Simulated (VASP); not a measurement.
# NiTe2 under strain, part 2 of 5

Aim: follow the pressure of NiTe2 through compression, expansion and shear. All runs use r2SCAN. Left out of this account: 1 further run (fields: a reference on another mesh). The start is a cell from a database of measured crystal structures.

VASP 6.6.1; r2SCAN, spin-polarised from a ferromagnetic start (one magnetic atom a cell); plane waves and PAW (Ni, Te).

Still holding for the runs below: The k-mesh is coarse for a metal. Spin-orbit coupling is off here; with elements this heavy it splits and shifts levels by tenths of an eV or more.

So far, pressure (GPa): step 2 (bands, cell as listed) -0.834.

The database entry behind the starting cell is an old determination (1938), so it need not match the best structure at ambient conditions.

**3. Bands, volume times 1.04**

The cell is expanded evenly, with fractional positions held.

INCAR reads:

```
SYSTEM = NiTe2
PREC = Accurate
ENCUT = 400
EDIFF = 1E-06
NELM = 100
ISMEAR = -1
SIGMA = 0.05
LREAL = .FALSE.
ALGO = Normal
METAGGA = R2SCAN
LASPH = .TRUE.
NBANDS = 26
ISPIN = 2
MAGMOM = 1 0 0
LMAXMIX = 4
LORBIT = 11
LWAVE = .FALSE.
LCHARG = .FALSE.
KPAR = 4
```

POSCAR reads:

```
NiTe2
1.0
    3.9199137334      0.0000000000      0.0000000000
   -1.9599568667      3.3947448737      0.0000000000
    0.0000000000      0.0000000000      5.3778501155
Ni Te
1 2
Direct
    0.0000000000      0.0000000000      0.0000000000
    0.3333333333      0.6666666667      0.2500000000
    0.6666666667      0.3333333333      0.7500000000
```

KPOINTS reads:

```
Automatic mesh
0
Gamma
9 9 6
0 0 0
```

KPOINTS_OPT reads:

```
Line mode
16
Line-mode
Reciprocal
  0.00000000   0.00000000   0.00000000 GAMMA
  0.50000000   0.00000000   0.00000000 M

  0.50000000   0.00000000   0.00000000 M
  0.33333333   0.33333333   0.00000000 K

  0.33333333   0.33333333   0.00000000 K
  0.00000000   0.00000000   0.00000000 GAMMA

  0.00000000   0.00000000   0.00000000 GAMMA
  0.00000000   0.00000000   0.50000000 A

  0.00000000   0.00000000   0.50000000 A
  0.50000000   0.00000000   0.50000000 L

  0.50000000   0.00000000   0.50000000 L
  0.33333333   0.33333333   0.50000000 H

  0.33333333   0.33333333   0.50000000 H
  0.00000000   0.00000000   0.50000000 A

  0.50000000   0.00000000   0.50000000 L
  0.50000000   0.00000000   0.00000000 M

  0.33333333   0.33333333   0.00000000 K
  0.33333333   0.33333333   0.50000000 H
```

The projector-augmented-wave data sets are Ni and Te (PBE family, release 64).

The run is started by

```
mpirun -np 4 vasp_std
```

Output:

```text
[banner, memory and clock lines left out]
running    4 mpi-ranks, on    1 nodes
 distrk:  each k-point on    1 cores,    4 groups
 distr:  one band on    1 cores,    1 groups

 POSCAR found type information on POSCAR NiTe
 POSCAR found :  2 types and       3 ions
 [... a notice as in an earlier step ...]

 LDA part: xc-table for (None), standard interpolation
 POSCAR, INCAR and KPOINTS ok, starting setup
 FFT: planning ... GRIDC
 FFT: planning ... GRID_SOFT
 FFT: planning ... GRID
 WAVECAR not read
 entering main loop
       N       E                     dE             d eps       ncg     rms          rms(c)
DAV:   1     0.526297882371E+02    0.52630E+02   -0.70662E+03  6488   0.626E+02
DAV:   2    -0.596212658547E+02   -0.11225E+03   -0.10362E+03  7212   0.164E+02
DAV:   3    -0.674192188824E+02   -0.77980E+01   -0.76672E+01  7914   0.484E+01
DAV:   4    -0.675749826802E+02   -0.15576E+00   -0.15562E+00  7870   0.684E+00
DAV:   5    -0.675799495892E+02   -0.49669E-02   -0.49664E-02  8392   0.129E+00    0.138E+01
DAV:   6    -0.693737167212E+02   -0.17938E+01   -0.32383E+01  7752   0.840E+01    0.238E+01
DAV:   7    -0.636783374133E+02    0.56954E+01   -0.57133E+00  8174   0.434E+01    0.693E+00
DAV:   8    -0.635064302357E+02    0.17191E+00   -0.23279E+00  8178   0.224E+01    0.465E+00
DAV:   9    -0.634214755760E+02    0.84955E-01   -0.41557E-01  8492   0.733E+00    0.133E+00
DAV:  10    -0.634257975028E+02   -0.43219E-02   -0.38422E-02  9874   0.180E+00    0.605E-01
DAV:  11    -0.634271524106E+02   -0.13549E-02   -0.37488E-03  8754   0.361E-01    0.347E-01
DAV:  12    -0.634270144790E+02    0.13793E-03   -0.26269E-04  8014   0.144E-01    0.190E-01
DAV:  13    -0.634268319336E+02    0.18255E-03   -0.19741E-04  8158   0.195E-01    0.885E-02
DAV:  14    -0.634268072533E+02    0.24680E-04   -0.16189E-04  8900   0.150E-01    0.272E-02
DAV:  15    -0.634268305493E+02   -0.23296E-04   -0.68666E-05  9678   0.681E-02    0.256E-02
DAV:  16    -0.634268473530E+02   -0.16804E-04   -0.52442E-05  8066   0.702E-02    0.222E-02
DAV:  17    -0.634268728909E+02   -0.25538E-04   -0.45599E-04  7096   0.214E-01    0.150E-02
DAV:  18    -0.634268934740E+02   -0.20583E-04   -0.23535E-04  9952   0.136E-01    0.107E-02
DAV:  19    -0.634269058374E+02   -0.12363E-04   -0.42057E-05  9700   0.485E-02    0.107E-02
DAV:  20    -0.634269096664E+02   -0.38290E-05   -0.17594E-05  5880   0.410E-02    0.836E-03
DAV:  21    -0.634268978935E+02    0.11773E-04   -0.67345E-04  7206   0.257E-01    0.157E-02
DAV:  22    -0.634269169540E+02   -0.19061E-04   -0.11833E-04  7420   0.115E-01    0.741E-03
DAV:  23    -0.634269169365E+02    0.17535E-07   -0.53555E-05  6864   0.756E-02    0.303E-03
DAV:  24    -0.634269183407E+02   -0.14042E-05   -0.35835E-06  6820   0.161E-02    0.110E-03
DAV:  25    -0.634269182216E+02    0.11904E-06   -0.45913E-06  3682   0.214E-02
   1 F= -.63426918E+02 E0= -.63419447E+02  d E =-.149420E-01  mag=    -0.0004
 Start KPOINTS_OPT (optional k-point list driver)
k-point batch [1-62\144]
       N       E                     dE             ncg
DAV:   1     0.117343148258E+05   -0.10179E+05     6488
DAV:   2     0.469290869769E+04   -0.70414E+04     7118
DAV:   3     0.418221398674E+04   -0.51069E+03     8050
DAV:   4     0.417171449008E+04   -0.10499E+02     7710
DAV:   5     0.417136360503E+04   -0.35089E+00     8374
DAV:   6     0.417134623898E+04   -0.17366E-01     8556
DAV:   7     0.417134566715E+04   -0.57183E-03     8934
DAV:   8     0.417134565647E+04   -0.10676E-04     6106
DAV:   9     0.417134565615E+04   -0.32230E-06     5300
[...]
k-point batch [125-144\144]
       N       E                     dE             ncg
DAV:   1     0.281741139284E+05   -0.98369E+04     2080
DAV:   2     0.259309682639E+05   -0.22431E+04     2408
DAV:   3     0.257800395521E+05   -0.15093E+03     2538
DAV:   4     0.257769727708E+05   -0.30668E+01     2620
DAV:   5     0.257768674801E+05   -0.10529E+00     2752
DAV:   6     0.257768621501E+05   -0.53300E-02     2884
DAV:   7     0.257768620089E+05   -0.14119E-03     2884
DAV:   8     0.257768620044E+05   -0.45066E-05     2214
DAV:   9     0.257768620044E+05   -0.78147E-07     2012
```

It took 11 min on 4 MPI ranks of AMD EPYC 7R43, shared host; peak memory 1.3 GiB; 40 min of CPU time.

OUTCAR, selected parts (step 3):

```text
  LATTYP: Found a hexagonal cell.
 ALAT       =     3.9199137334
 C/A-ratio  =     1.3719307315

The static configuration has the point symmetry D_3d.

 Found     62 irreducible k-points:

   ENCUT  =  400.0 eV  29.40 Ry    5.42 a.u.   6.39  6.39  8.77*2*pi/ulx,y,z

   NELECT =      22.0000    total number of electrons

 E-fermi :   7.3803

 spin component 1
 k-point     1 :       0.0000    0.0000    0.0000
  band No.  band energies     occupation
    ...
      4       3.8074      1.00000
      5       3.8074      1.00000
      6       5.1529      1.00000
      7       5.1529      1.00000
      8       5.5566      1.00000
      9       7.5494      0.03288
     10       7.5494      0.03288
     11       8.2114      0.00000
     12       8.2114      0.00000
     13       9.5612      0.00000
    ...

 k-point     2 :       0.1111    0.0000    0.0000
  band No.  band energies     occupation
    ...
      6       5.0683      1.00000
      7       5.1000      1.00000
      8       5.4943      1.00000
      9       6.5145      1.00000
     10       6.9700      0.99973
     11       7.9275      0.00002
     12       8.6524      0.00000
     13       9.4385      0.00000
     14      12.2169      0.00000
     15      13.2420      0.00000
    ...

 k-point     3 :       0.2222    0.0000    0.0000
  band No.  band energies     occupation
    ...
      7       4.9598      1.00000
      8       5.2805      1.00000
      9       5.7346      1.00000
     10       6.2107      1.00000
     11       6.9988      0.99951
     12       8.9262      0.00000
     13       9.0385      0.00000
     14      11.8731      0.00000
     15      14.1774      0.00000
     16      14.4994      0.00000
    ...

 k-point     4 :       0.3333    0.0000    0.0000
  band No.  band energies     occupation
    ...
      7       4.7658      1.00000
      8       5.0547      1.00000
      9       5.5359      1.00000
     10       5.6193      1.00000
     11       6.0757      1.00000
     12       8.0856      0.00000
     13       9.1968      0.00000
     14      11.2414      0.00000
     15      13.8777      0.00000
     16      13.9874      0.00000
    ...

  Total       -1.6648925     -1.6648925     -1.5481145      0.0000000      0.0000000      0.0000000
  in kB      -37.2738646    -37.2738646    -34.6594210      0.0000000      0.0000000      0.0000000
  external PRESSURE =     -36.4023834 kB  Pullay stress =       0.0000000 kB

  energy-cutoff  :      400.00
  volume of cell :       71.56
      direct lattice vectors                 reciprocal lattice vectors
     3.919913733  0.000000000  0.000000000     0.255107655  0.147286473  0.000000000
    -1.959956867  3.394744874  0.000000000     0.000000000  0.294572946  0.000000000
     0.000000000  0.000000000  5.377850116     0.000000000  0.000000000  0.185947912

 POSITION                                       TOTAL-FORCE (eV/Angst)
 -----------------------------------------------------------------------------------
      0.00000      0.00000      0.00000         0.000000      0.000000      0.000000
     -0.00000      2.26316      1.34446         0.000000      0.000000     -0.505856
      1.95996      1.13158      4.03339        -0.000000     -0.000000      0.505856
 -----------------------------------------------------------------------------------
    total drift:                               -0.000000     -0.000000     -0.000000

  FREE ENERGIE OF THE ION-ELECTRON SYSTEM (eV)
  ---------------------------------------------------
  free  energy   TOTEN  =       -63.4269182216 eV

  energy  without entropy=      -63.4119762062  energy(sigma->0) =      -63.41944721

 total charge
# of ion       s       p       d       tot
------------------------------------------
    1        0.423   0.469   8.359   9.251
    2        1.406   1.888   0.053   3.347
    3        1.406   1.888   0.053   3.347
--------------------------------------------------
tot          3.234   4.245   8.465  15.945

 magnetization (x)
# of ion       s       p       d       tot
------------------------------------------
    1        0.000   0.000  -0.001  -0.001
    2       -0.000   0.000  -0.000   0.000
    3       -0.000   0.000  -0.000   0.000
--------------------------------------------------
tot         -0.000   0.000  -0.001  -0.001

[... 3 parts as in an earlier step ...]

[... 11 further parts left out ...]
```

This step gave:

| Quantity | Value |
| --- | --- |
| SCF cycles | 25 |
| free energy (TOTEN) | -63.4269 eV |
| energy at zero smearing | -63.4194 eV |
| Fermi energy | 7.380 eV |
| pressure | -3.640 GPa |

Both spin channels agree. The electronic bands at the labelled points (eV, zero at the Fermi level; # counts the bands kept):

```tsv
point	#6	#7	#8	#9	#10	#11	#12	#13
Γ	-1.82	0.17	0.17	0.83	0.83	2.18	4.08	5.72
0.47 of the way	-2.12	-1.67	-1.24	-0.48	1.47	1.68	4.41	6.86
M	-2.93	-2.12	-2.06	-1.83	-0.01	1.86	3.55	6.14
0.47 of the way	-2.55	-2.10	-2.01	-1.41	-0.16	0.77	3.97	5.15
K	-2.18	-2.10	-1.57	-1.57	-0.38	-0.38	3.37	7.67
0.47 of the way	-2.14	-1.99	-1.79	0.03	0.41	1.22	4.67	6.11
Γ	-1.82	0.17	0.17	0.83	0.83	2.18	4.08	5.72
0.47 of the way	-1.82	-0.14	-0.14	0.97	1.20	1.20	4.40	6.10
A	-1.81	-0.93	-0.39	-0.39	1.53	1.53	5.05	5.67
0.47 of the way	-2.03	-1.07	-0.87	-0.70	0.50	0.72	4.33	5.78
L	-2.10	-2.09	-2.04	-0.48	0.38	1.05	4.53	5.35
0.47 of the way	-2.18	-2.10	-1.86	-1.56	1.32	1.68	5.32	6.38
H	-2.46	-2.13	-1.88	-1.88	1.98	1.98	7.09	7.09
0.47 of the way	-2.07	-1.50	-1.40	-1.21	0.60	1.25	5.38	6.29
A	-1.81	-0.93	-0.39	-0.39	1.53	1.53	5.05	5.67
jump to L	-2.10	-2.09	-2.04	-0.48	0.38	1.05	4.53	5.35
0.47 of the way	-2.24	-2.11	-2.06	-1.32	0.92	1.01	3.68	4.79
M	-2.93	-2.12	-2.06	-1.83	-0.01	1.86	3.55	6.14
jump to K	-2.18	-2.10	-1.57	-1.57	-0.38	-0.38	3.37	7.67
0.53 of the way	-2.64	-2.14	-1.78	-1.78	0.84	0.84	4.96	7.94
H	-2.46	-2.13	-1.88	-1.88	1.98	1.98	7.09	7.09
```

Of the projections kept (Ni, Te), the largest for each band there; the rest of the weight can lie on other orbitals:

```tsv
point	#6	#7	#8	#9	#10	#11	#12	#13
Γ	Ni 0.97	Te 0.86	Te 0.86	Ni 0.51	Ni 0.51	Te 0.98	Te 0.75	Ni 0.56
M	Te 0.84	Ni 1.00	Ni 0.99	Ni 0.88	Ni 0.69	Te 0.62	Ni 0.60	Te 0.62
K	Ni 0.99	Te 0.79	Ni 0.82	Ni 0.82	Ni 0.76	Ni 0.76	Ni 0.61	Te 0.74
Γ	Ni 0.97	Te 0.86	Te 0.86	Ni 0.51	Ni 0.51	Te 0.98	Te 0.75	Ni 0.56
A	Te 0.96	Ni 0.63	Te 0.90	Te 0.90	Te 0.54	Te 0.54	Te 0.59	Ni 0.53
L	Te 0.80	Ni 0.97	Ni 0.98	Te 0.88	Ni 0.55	Ni 0.55	Te 0.52	Te 0.93
```

Force by atom:

```tsv
atom	x (eV/Å)	y (eV/Å)	z (eV/Å)	size
Ni1	0.000	0.000	0.000	0.000
Te2	0.000	0.000	-0.506	0.506
Te3	0.000	0.000	0.506	0.506
```

 The pressure is -3.64 GPa.

For the pressure, step 2 gave -0.834 GPa; this run, with cell volume +4.0 %, gives -3.64 GPa.

[end of part 2 of 5]

[Lines on the potential files, build, host, timing and source positions are cut from VASP's logs without a mark.]

[Logs are printed without paths, hosts, clocks, repeated set-up lines and the standing remarks that a program may print on its own settings, such as how far it seeks lower states.]

[Hosts, paths, dates, database ids (printed as entryN), source tags and the programs' standing remarks are cut or masked in the printed files.]

[A measured line is paired with the nearest computed mode of its activity, which favours agreement.]

[In band tables of VASP the shares of atoms and orbitals are scaled to a sum of 1 inside the atoms' spheres.]
